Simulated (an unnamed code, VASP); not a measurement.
**Si54HC54 (start site: H_i (antibonding, by C)) in two plane-wave programs**

Aim: how closely do two programs agree when they are given the same cell, functional and k mesh? Of the first pair: The structure shown is the start of the unnamed-code relaxation below; VASP solves that cell, so the two are compared at the walk's first step.

Program: the unnamed code. Level of theory: plane waves, with VASP 6.6.1 beside it; r2SCAN. Results are calculated unless marked as measured.

## Step 1: The starting structure

The cell holds 109 atoms: 54 Si, 54 C and 1 H. Cell: a = 9.375 Å, b = 9.375 Å, c = 15.334 Å, α = 90.0°, β = 90.0°, γ = 120.0°. It derives from SiC (SiC (P6_3mc)). Nearest the centre at fractional (0.491, 0.509, 0.566): H109 at 0.05 Å, C83 at 1.12 Å, Si27 at 1.88 Å, Si53 at 1.89 Å, Si29 at 1.91 Å, C81 at 2.26 Å, C65 at 2.31 Å, C89 at 2.34 Å.

## Step 2: unnamed code: relaxation, r2SCAN

The unnamed code runs on its PAW soft_1 files.

The two programs are compared at the cell with which this relaxation starts, whose forces are those of its first step.

input.yaml

```yaml
crystal:
  lattice:
    - [9.37453485, 0.0, 0.0]
    - [-4.68726743, 8.11858533, 0.0]
    - [0.0, 0.0, 15.33448237]
  atoms:
    - { symbol: Si, position: [0.11111111, 0.22222222, 0.8329854] }
    - { symbol: Si, position: [0.22222222, 0.11111111, 0.3329854] }
    - { symbol: Si, position: [0.22222222, 0.11111111, 0.66650102] }
[... 1 atom line left out ...]
    - { symbol: Si, position: [0.0, 0.0, 0.49972248] }
[... 2 atom lines left out ...]
    - { symbol: C, position: [0.0, 0.0, 0.37436694] }
    - { symbol: C, position: [0.11111111, 0.22222222, 0.70799668] }
[... 1 atom line left out ...]
    - { symbol: C, position: [0.22222222, 0.11111111, 0.54152848] }
[... 3 atom lines left out ...]
    - { symbol: Si, position: [0.22222222, 0.44444444, 0.66650102] }
[... 1 atom line left out ...]
    - { symbol: Si, position: [0.0, 0.33333333, 0.49972248] }
[... 1 atom line left out ...]
    - { symbol: C, position: [0.0, 0.33333333, 0.87436694] }
[... 1 atom line left out ...]
    - { symbol: C, position: [0.11111111, 0.55555556, 0.70799668] }
[... 1 atom line left out ...]
    - { symbol: C, position: [0.22222222, 0.44444444, 0.54152848] }
[... 1 atom line left out ...]
    - { symbol: Si, position: [0.11111111, 0.88888889, 0.8329854] }
    - { symbol: Si, position: [0.22222222, 0.77777778, 0.3329854] }
    - { symbol: Si, position: [0.22222222, 0.77777778, 0.66650102] }
[... 1 atom line left out ...]
    - { symbol: Si, position: [0.0, 0.66666667, 0.49972248] }
[... 2 atom lines left out ...]
    - { symbol: C, position: [0.0, 0.66666667, 0.37436694] }
    - { symbol: C, position: [0.11111111, 0.88888889, 0.70799668] }
[... 1 atom line left out ...]
    - { symbol: C, position: [0.22222222, 0.77777778, 0.54152848] }
[... 5 atom lines left out ...]
    - { symbol: Si, position: [0.33333333, 0.0, 0.49972248] }
[... 1 atom line left out ...]
    - { symbol: C, position: [0.33333333, 0.0, 0.87436694] }
[... 1 atom line left out ...]
    - { symbol: C, position: [0.44444444, 0.22222222, 0.70799668] }
[... 1 atom line left out ...]
    - { symbol: C, position: [0.55555556, 0.11111111, 0.54152848] }
[... 2 atom lines left out ...]
    - { symbol: Si, position: [0.55555556, 0.44444444, 0.3329854] }
    - { symbol: Si, position: [0.55555556, 0.44444444, 0.66650102] }
[... 1 atom line left out ...]
    - { symbol: Si, position: [0.33333333, 0.33333333, 0.49972248] }
[... 3 atom lines left out ...]
    - { symbol: C, position: [0.44444444, 0.55555556, 0.70799668] }
[... 1 atom line left out ...]
    - { symbol: C, position: [0.55555556, 0.44444444, 0.54152848] }
[... 3 atom lines left out ...]
    - { symbol: Si, position: [0.55555556, 0.77777778, 0.66650102] }
[... 1 atom line left out ...]
    - { symbol: Si, position: [0.33333333, 0.66666667, 0.49972248] }
[... 5 atom lines left out ...]
    - { symbol: C, position: [0.55555556, 0.77777778, 0.54152848] }
[... 3 atom lines left out ...]
    - { symbol: Si, position: [0.88888889, 0.11111111, 0.66650102] }
[... 1 atom line left out ...]
    - { symbol: Si, position: [0.66666667, 0.0, 0.49972248] }
[... 2 atom lines left out ...]
    - { symbol: C, position: [0.66666667, 0.0, 0.37436694] }
    - { symbol: C, position: [0.77777778, 0.22222222, 0.70799668] }
[... 1 atom line left out ...]
    - { symbol: C, position: [0.88888889, 0.11111111, 0.54152848] }
[... 2 atom lines left out ...]
    - { symbol: Si, position: [0.88888889, 0.44444444, 0.3329854] }
    - { symbol: Si, position: [0.88888889, 0.44444444, 0.66650102] }
[... 1 atom line left out ...]
    - { symbol: Si, position: [0.66666667, 0.33333333, 0.49972248] }
[... 8 atom lines left out ...]
    - { symbol: Si, position: [0.88888889, 0.77777778, 0.3329854] }
    - { symbol: Si, position: [0.88888889, 0.77777778, 0.66650102] }
[... 1 atom line left out ...]
    - { symbol: Si, position: [0.66666667, 0.66666667, 0.49972248] }
[... 2 atom lines left out ...]
    - { symbol: C, position: [0.66666667, 0.66666667, 0.37436694] }
    - { symbol: C, position: [0.77777778, 0.88888889, 0.70799668] }
[... 1 atom line left out ...]
    - { symbol: C, position: [0.88888889, 0.77777778, 0.54152848] }
[... 1 atom line left out ...]
    - { symbol: H, position: [0.490717, 0.509283, 0.565909] }
  host:
    repeats: [3, 3, 1]
    atoms:
      - { symbol: Si, position: [0.33333333, 0.66666667, 0.8329854] }
      - { symbol: Si, position: [0.66666667, 0.33333333, 0.3329854] }
      # ... 10 more atoms of the perfect host
basis:
  ecutwfc: 500
  xc_grid: 2
hamiltonian:
  xc: r2scan
  pseudopotentials: { kind: paw, paw: { folder: soft_1 } }
kpoints:
  mp_grid: { grid: [1, 1, 1], shift: [0.25, 0.25, 0.25] }
magnetization:
  spin_polarized: true
  initial_magnetization: 1
  spin_locking: { lock_magnetization: hard }
scf:
  occupations: { method: fixed }
  max_iter: 80
output:
  forces: true
  charged_corrections:
    epsilon: [7.09, 7.09, 7.35]
    static_epsilon: [10.43, 10.43, 10.95]
    defect_position: [0.490717, 0.509283, 0.565909]
relax:
  f_tol: 0.02
  max_steps: 80
  random_displacement: { amplitude: 0.05, seed: 6417 }
checkpoint:
  write: "../q0_M1.relax.run"
  compress: false
  write_wavefunctions: true
  write_every: 100000
```

Command:

```bash
dft run input.yaml --threads 8 --pin off --max-ram 15073MiB --backend cpu --events-out ev --progress --plain --runs-dir out
```

Numbers of over 12 decimals in the logs are rounded to 6 here.

What it wrote:

```text
Warning: This run holds its total moment fixed (magnetization.spin_locking.lock_magnetization: hard) and mixes its density by anderson or broyden (scf.mixing.algorithm, typed or taken by auto). Slabs with a fixed moment have converged under broyden above another state at the same moment, at the default mixing steps and at smaller ones, and under scf.lower_state_search: standard, light or off a state that such a mixer [...]
Engine: dft, aarch64-unknown-linux-gnu
Pseudopotentials: kind: paw
Pseudopotential: Si, paw, valence charge 4, recommended cutoff 500 eV (meta_gga), soft_1/Si.paw
Pseudopotential: C, paw, valence charge 4, recommended cutoff 500 eV (meta_gga), soft_1/C.paw
Pseudopotential: H, paw, valence charge 1, recommended cutoff 500 eV (meta_gga), soft_1/H.paw
Functional definition: r2SCAN
  parameter k0 = 0.174
  parameter k1 = 0.065
  parameter a1 = 4.9479
  exchange = r2scan_x(k0 = k0, k1 = k1, a1 = a1)
  correlation = r2scan_c
Crystal: 109 atoms, lattice volume = 1167.076 Å³
Basis set: ecut = 500 eV, 29623 PW (Γ), exchange–correlation on 144×144×240 points (8 copies of the dense FFT grid, shifted against one another)
Bands: 326, of which v1, the nominal top of the filled ones, is band 217 counted from 1 (216 counted from 0)
Symmetry: 1 space group operations
k-points: 1
Non-local potential: Si, projectors of the file, l = 0: 2, l = 1: 2, l = 2: 1
Non-local potential: C, projectors of the file, l = 0: 2, l = 1: 2, l = 2: 1
Non-local potential: H, projectors of the file, l = 0: 2, l = 1: 1
PAW form: soft (Blöchl's): semilocal exchange-correlation on the pseudo side does not see the compensation charge
PAW frozen core: Si, regenerated for the run's functional (the file was generated under x = pbe(κ = 0.804, μ = 0.219515), c = pbe(β = 0.066725))
PAW frozen core: C, regenerated for the run's functional (the file was generated under x = pbe(κ = 0.804, μ = 0.219515), c = pbe(β = 0.066725))
PAW one-centre angular grid: Si, 302 points (default); XC on 160 Gauss nodes
PAW one-centre angular grid: C, 302 points (default); XC on 219 of its mesh's 2255 points in the sphere
PAW one-centre angular grid: H, 302 points (default); XC on 160 Gauss nodes
Initial density: superposition of atomic densities (chi_scale 0.1, normalization cell)
Starting moments: Σ|m| = 1 μB on 109 of 109 sites
Initial wavefunctions: pseudopotential atomic-orbital guess
Functional: x = r2scan, c = r2scan; τ floored in thin density (d = 2e-4 eV/Å³)
SCF iter   1: F=—  HF=-48212.309753 eV  |F-HF|=—  |Δ(HF+E_count)|=         —  Δρ=6.82e-2 (↑6.77e-2 ↓6.82e-2)  dr2=2.75e2  dr2_τ=6.83e0  dr2_m=3.07e-3  M=1.000 μB ∫|m|=1.001 μB  β_m=1.20  ethr=3.10e-3  ⟨swp⟩=5.0  Hψ=2220  notcnv=0  defer=210
preconditioner: auto → Resta (q_TF=auto, 2.313 Å⁻¹)  ε∞=3.9  [insulator: Δε(μ)=0.028 eV  Ē_g=13.363 eV  n_scr=244 (ndim 8)  ℏωp=22.6 eV  f_vac=0.000  ε∞_Penn≈3.9]
spin=Collinear: Resta preconditioning applied to the charge; magnetization (m = ρ↑ − ρ↓) channel mixes plain (no charge-response kernel on spin).
SCF iter   2: F=—  HF=-48157.973855 eV  |F-HF|=—  |Δ(HF+E_count)|=    5.43e1  Δρ=3.92e-2 (↑3.92e-2 ↓3.92e-2)  dr2=8.76e1  dr2_τ=3.70e-1  dr2_m=1.16e-3  M=1.000 μB ∫|m|=1.091 μB  β_m=1.20  ethr=3.10e-3  ⟨swp⟩=3.0  Hψ=1115  notcnv=0  defer=214  κ⁻¹=1.0e0(r=1)
SCF iter   3: F=—  HF=-48142.404189 eV  |F-HF|=—  |Δ(HF+E_count)|=    1.56e1  Δρ=1.53e-2 (↑1.53e-2 ↓1.53e-2)  dr2=7.60e0  dr2_τ=3.31e-2  dr2_m=5.36e-4  M=1.000 μB ∫|m|=1.179 μB  β_m=1.20  ethr=3.10e-3  ⟨swp⟩=3.0  Hψ=1004  notcnv=0  defer=212  κ⁻¹=5.9e-2(r=2)
SCF iter   4: F=—  HF=-48143.128512 eV  |F-HF|=—  |Δ(HF+E_count)|=   7.24e-1  Δρ=1.02e-2 (↑1.02e-2 ↓1.01e-2)  dr2=2.75e0  dr2_τ=1.42e-2  dr2_m=8.28e-5  M=1.000 μB ∫|m|=1.169 μB  β_m=1.20  ethr=1.75e-3  ⟨swp⟩=2.5  Hψ=936  notcnv=0  defer=214  κ⁻¹=3.9e-3(r=3)
SCF iter   5: F=—  HF=-48143.582228 eV  |F-HF|=—  |Δ(HF+E_count)|=   4.54e-1  Δρ=1.18e-3 (↑1.18e-3 ↓1.16e-3)  dr2=8.32e-2  dr2_τ=6.55e-4  dr2_m=2.29e-4  M=1.000 μB ∫|m|=1.144 μB  β_m=1.20  ethr=6.36e-4  ⟨swp⟩=3.0  Hψ=880  notcnv=0  defer=214  κ⁻¹=1.1e-4(r=4)
SCF iter   6: F=—  HF=-48143.589293 eV  |F-HF|=—  |Δ(HF+E_count)|=   7.06e-3  Δρ=6.15e-4 (↑6.04e-4 ↓6.15e-4)  dr2=1.55e-2  dr2_τ=1.29e-4  dr2_m=2.17e-4  M=1.000 μB ∫|m|=1.156 μB  β_m=1.20  ethr=1.92e-5  ⟨swp⟩=3.5  Hψ=884  notcnv=0  defer=215  κ⁻¹=4.5e-5(r=5)
[...]
- { symbol: Si, position: [0.110007, 0.222664, 0.166047] }
    - { symbol: Si, position: [-0.0010591, 0.00101, 0.498978] }
    - { symbol: Si, position: [-0.000261631, 0.000181156, 0.999491] }
    - { symbol: C, position: [-2.6438095078975502e-5, -0.000161748, 0.874171] }
    - { symbol: C, position: [-0.00127808, 0.00117743, 0.373688] }
    - { symbol: C, position: [0.110881, 0.222706, 0.707773] }
    - { symbol: C, position: [0.220982, 0.111387, 0.206972] }
    - { symbol: C, position: [0.221883, 0.112699, 0.540699] }
    - { symbol: C, position: [0.110084, 0.222329, 0.041650] }
    - { symbol: Si, position: [0.110992, 0.555735, 0.832863] }
    - { symbol: Si, position: [0.220349, 0.445540, 0.331270] }
    - { symbol: Si, position: [0.221282, 0.444653, 0.665937] }
    - { symbol: Si, position: [0.110410, 0.556273, 0.165652] }
    - { symbol: Si, position: [-0.00105859, 0.334433, 0.499053] }
    - { symbol: Si, position: [-0.000307957, 0.333510, 0.999477] }
    - { symbol: C, position: [-3.824423634510299e-5, 0.333177, 0.874158] }
    - { symbol: C, position: [-0.001308, 0.334820, 0.373755] }
    - { symbol: C, position: [0.110689, 0.555730, 0.707529] }
    - { symbol: C, position: [0.220981, 0.445481, 0.207020] }
    - { symbol: C, position: [0.221913, 0.445026, 0.540679] }
    - { symbol: C, position: [0.110608, 0.555816, 0.041416] }
    - { symbol: Si, position: [0.110879, 0.888956, 0.832853] }
    - { symbol: Si, position: [0.221073, 0.778823, 0.332135] }
    - { symbol: Si, position: [0.221588, 0.778271, 0.665924] }
    - { symbol: Si, position: [0.110458, 0.889427, 0.165605] }
    - { symbol: Si, position: [-0.00118385, 0.667646, 0.498829] }
    - { symbol: Si, position: [0.000513598, 0.667160, 0.999766] }
    - { symbol: C, position: [0.00129507, 0.667051, 0.875307] }
    - { symbol: C, position: [-0.00161494, 0.667825, 0.373454] }
    - { symbol: C, position: [0.110489, 0.889370, 0.707735] }
    - { symbol: C, position: [0.221289, 0.778596, 0.207374] }
    - { symbol: C, position: [0.221372, 0.778572, 0.540823] }
    - { symbol: C, position: [0.110663, 0.889286, 0.041343] }
    - { symbol: Si, position: [0.443612, 0.221417, 0.835658] }
    - { symbol: Si, position: [0.554311, 0.111469, 0.331302] }
    - { symbol: Si, position: [0.555105, 0.111555, 0.665912] }
    - { symbol: Si, position: [0.443571, 0.222532, 0.165693] }
    - { symbol: Si, position: [0.332298, 0.00112004, 0.498833] }
    - { symbol: Si, position: [0.332742, -0.000628398, 0.999771] }
    - { symbol: C, position: [0.332799, -0.0014477, 0.875330] }
    - { symbol: C, position: [0.332093, 0.00153568, 0.373458] }
    - { symbol: C, position: [0.440299, 0.215355, 0.710129] }
    - { symbol: C, position: [0.554406, 0.111433, 0.207008] }
    - { symbol: C, position: [0.554824, 0.112762, 0.540684] }
    - { symbol: C, position: [0.443835, 0.222258, 0.041291] }
    - { symbol: Si, position: [0.443924, 0.555901, 0.835633] }
    - { symbol: Si, position: [0.554349, 0.445552, 0.330962] }
    - { symbol: Si, position: [0.555238, 0.444574, 0.709100] }
[...]
- { symbol: Si, position: [0.667555, 0.332367, 0.494896] }
    - { symbol: Si, position: [0.666780, 0.333127, 1.000160] }
[...]
- { symbol: C, position: [0.887156, 0.445102, 0.540684] }
    - { symbol: C, position: [0.777643, 0.556092, 0.041285] }
    - { symbol: Si, position: [0.777682, 0.889209, 0.833009] }
    - { symbol: Si, position: [0.888473, 0.779491, 0.331227] }
    - { symbol: Si, position: [0.888314, 0.778670, 0.666062] }
    - { symbol: Si, position: [0.777238, 0.889891, 0.166048] }
    - { symbol: Si, position: [0.667847, 0.672064, 0.494750] }
    - { symbol: Si, position: [0.666785, 0.667702, 1.000214] }
    - { symbol: C, position: [0.667677, 0.668760, 0.875805] }
    - { symbol: C, position: [0.666418, 0.670066, 0.370890] }
    - { symbol: C, position: [0.777142, 0.888978, 0.707765] }
    - { symbol: C, position: [0.888495, 0.778911, 0.206967] }
    - { symbol: C, position: [0.887300, 0.778107, 0.540695] }
    - { symbol: C, position: [0.777637, 0.889853, 0.041657] }
    - { symbol: H, position: [0.554238, 0.446044, 0.593799] }
```

Elapsed: 8.7 min, on 8 threads of Arm Neoverse V2, shared host; peak memory 5.6 GiB.

Reading the cycles: dr2 is the Hartree energy of the density residual (eV), the measure of convergence; HF is the Harris–Foulkes estimate of the energy, which meets the free energy F at convergence.

## Step 3: VASP: single point, r2SCAN, start cell, pair 1

The same cell, functional and mesh now go to VASP, with its own data sets.

Lines of VASP's logs that name or quote its potential files are left out.

INCAR

```
SYSTEM = Si54HC54
PREC = Accurate
ENCUT = 580
EDIFF = 1E-06
NELM = 200
ISMEAR = 0
SIGMA = 0.01
LREAL = Auto
ALGO = Normal
METAGGA = R2SCAN
LASPH = .TRUE.
NBANDS = 292
ISPIN = 2
MAGMOM = 0 0 0 0 0 -0 0 0 0 0 0 -0 0 0 0 0 0 0 0.01 0 0 0 0 0 0.01 0 0.07 0 0 0 0 0 0 0 0 0 0 0 0 0 0 -0 0.01 0 0 0 0 0 0 0 0 0 0 0 -0 -0 0 0 0 0 0 0 0 0 0 0 0.02 0 0 0 0 0 0.02 0 0.01 0 0 -0 0.01 -0 0.01 0 0.01 -0 0.01 0 0 0 0 0 0 0 0 0 -0 0 0.02 -0 0.01 0 0 -0 0.01 -0 0 0 0 0 0
LORBIT = 11
LWAVE = .FALSE.
LCHARG = .FALSE.
ISIF = 2
ISYM = 0
NUPDOWN = 1
GGA_COMPAT = .FALSE.
LMIXTAU = .TRUE.
```

POSCAR

```
Si54HC54
1.0
    9.3745348521      0.0000000000      0.0000000000
   -4.6872674261      8.1185853306      0.0000000000
    0.0000000000      0.0000000000     15.3344823687
Si C H
54 54 1
Direct
    0.1052713294      0.2209017861      0.8333270529
    0.2278619675      0.1133914300      0.3342532129
    0.2187241894      0.1137363176      0.6662751148
[... 1 atom line left out ...]
    0.9963131410      0.0001630826      0.4974166598
[... 2 atom lines left out ...]
    0.2167994206      0.4439330072      0.3322237346
    0.2252217324      0.4458697978      0.6693484497
[... 1 atom line left out ...]
    0.9988765769      0.3303889644      0.4968665271
[... 3 atom lines left out ...]
    0.2248596591      0.7746930954      0.6653030572
[... 1 atom line left out ...]
    0.0011569448      0.6641259259      0.5022954681
[... 1 atom line left out ...]
    0.4388907099      0.2217473768      0.8330609207
[... 1 atom line left out ...]
    0.5575710475      0.1073231314      0.6655537340
[... 1 atom line left out ...]
    0.3282860705      0.9955025416      0.4982959852
[... 1 atom line left out ...]
    0.4490568947      0.5578409065      0.8308247839
    0.5565541004      0.4401877734      0.3343633568
    0.5605223441      0.4498512797      0.6672240871
[... 1 atom line left out ...]
    0.3315243230      0.3280837599      0.4980919353
[... 2 atom lines left out ...]
    0.5615477028      0.7812559383      0.3322921425
    0.5570330848      0.7814606538      0.6691048810
[... 1 atom line left out ...]
    0.3301161063      0.6673555526      0.5021220029
[... 5 atom lines left out ...]
    0.6651904380      0.9990747156      0.4965589850
[... 1 atom line left out ...]
    0.7828313568      0.5551406823      0.8334742375
[... 1 atom line left out ...]
    0.8871705614      0.4435804827      0.6633698977
[... 1 atom line left out ...]
    0.6664571997      0.3279514708      0.4992623041
[... 2 atom lines left out ...]
    0.8933993216      0.7778594106      0.3312067455
    0.8882214857      0.7757537482      0.6695733024
[... 1 atom line left out ...]
    0.6685291568      0.6726048662      0.5002610336
[... 3 atom lines left out ...]
    0.1158009505      0.2277751511      0.7087844727
[... 1 atom line left out ...]
    0.2281667575      0.1137891594      0.5423617700
[... 3 atom lines left out ...]
    0.1096999614      0.5599661536      0.7085359479
[... 1 atom line left out ...]
    0.2208476369      0.4452613174      0.5445709088
[... 5 atom lines left out ...]
    0.2164034963      0.7741340078      0.5424979337
[... 3 atom lines left out ...]
    0.4445661125      0.2169538076      0.7078823881
[... 1 atom line left out ...]
    0.5516525468      0.1131343655      0.5408522310
[... 2 atom lines left out ...]
    0.3282220163      0.3337470618      0.3742502591
    0.4452579432      0.5566379875      0.7047911198
[... 1 atom line left out ...]
    0.5522976273      0.4400118807      0.5437007784
[... 2 atom lines left out ...]
    0.3371605651      0.6710778760      0.3764150534
    0.4440799356      0.8904057426      0.7110813875
[... 1 atom line left out ...]
    0.5544891114      0.7810863275      0.5393383227
[... 8 atom lines left out ...]
    0.6688264733      0.3349132748      0.3713287389
    0.7722322824      0.5548502376      0.7086403531
[... 1 atom line left out ...]
    0.8889888408      0.4413360030      0.5389015945
[... 2 atom lines left out ...]
    0.6646320967      0.6689978338      0.3720689008
    0.7800906547      0.8853612677      0.7070310389
[... 1 atom line left out ...]
    0.8912541118      0.7742448646      0.5423964631
[... 1 atom line left out ...]
    0.4906290421      0.5115206444      0.5688558499
```

KPOINTS

```
Points of the shifted mesh
1
Reciprocal
 0.2500000000  0.2500000000  0.2500000000 1
```

Potentials, in the order of the species: Si, C and H (PBE family, release 64).

Command:

```bash
export OMP_NUM_THREADS=3
mpirun -np 1 vasp_std
```

What it wrote:

```text
[banner, memory and clock lines left out]
running    1 mpi-ranks, on    1 nodes
[...]
Offloading initialized ...    1 GPUs detected
[...]
|                                                                             |
|               ----> ADVICE to this user running VASP <----                  |
|                                                                             |
|     You enforced a specific xc type in the INCAR file but a different       |
|     [... a line on the potential file left out ...]
|     I HOPE YOU KNOW WHAT YOU ARE DOING!                                     |
|                                                                             |

 LDA part: xc-table for (None), standard interpolation
 POSCAR, INCAR and KPOINTS ok, starting setup
[...]
entering main loop
       N       E                     dE             d eps       ncg     rms          rms(c)
DAV:   1     0.121072086332E+04    0.12107E+04   -0.21573E+05  1168   0.150E+03
DAV:   2    -0.103131163394E+04   -0.22420E+04   -0.21179E+04  1432   0.254E+02
DAV:   3    -0.119604004795E+04   -0.16473E+03   -0.16298E+03  1440   0.639E+01
DAV:   4    -0.120003897591E+04   -0.39989E+01   -0.39793E+01  1416   0.108E+01
[...]
DAV:  14    -0.104295272643E+04   -0.44078E-04   -0.61098E-05  1320   0.156E-02    0.194E-02
DAV:  15    -0.104295272345E+04    0.29787E-05   -0.23476E-05  1456   0.848E-03    0.108E-02
DAV:  16    -0.104295272297E+04    0.47664E-06   -0.19283E-06   928   0.343E-03
   1 F= -.10429527E+04 E0= -.10429527E+04  d E =-.619174E-09  mag=     0.9953
```

Parts of OUTCAR (step 3):

```text
  energy  without entropy=    -1042.9527229709  energy(sigma->0) =    -1042.95272297

 magnetization (x)
# of ion       s       p       d       tot
------------------------------------------
    1        0.000   0.001   0.000   0.001
    2        0.001   0.001   0.000   0.001
    3        0.001   0.003   0.000   0.004
    4        0.000   0.001   0.000   0.002
    5        0.000   0.002   0.000   0.002
    6        0.000   0.000   0.000   0.001
[...]
107        0.001   0.000   0.000   0.001
  108        0.000  -0.000   0.000  -0.000
  109        0.005   0.001   0.000   0.006
--------------------------------------------------
tot          0.103   0.124   0.000   0.227
```

The run ends at a pressure of -8.75 GPa, with forces up to 3.2 eV/Å.

(Part 1 of 2 ends here.)

[Lines on the potential files, build, host, timing and source positions are cut from VASP's logs without a mark.]

[Logs are printed without paths, hosts, clocks, repeated set-up lines and the standing remarks that a program may print on its own settings, such as how far it seeks lower states.]

[Hosts, paths, dates, database ids (printed as entryN), source tags and the programs' standing remarks are cut or masked in the printed files.]

[VASP runs that did not converge can be left out without a line of their own.]
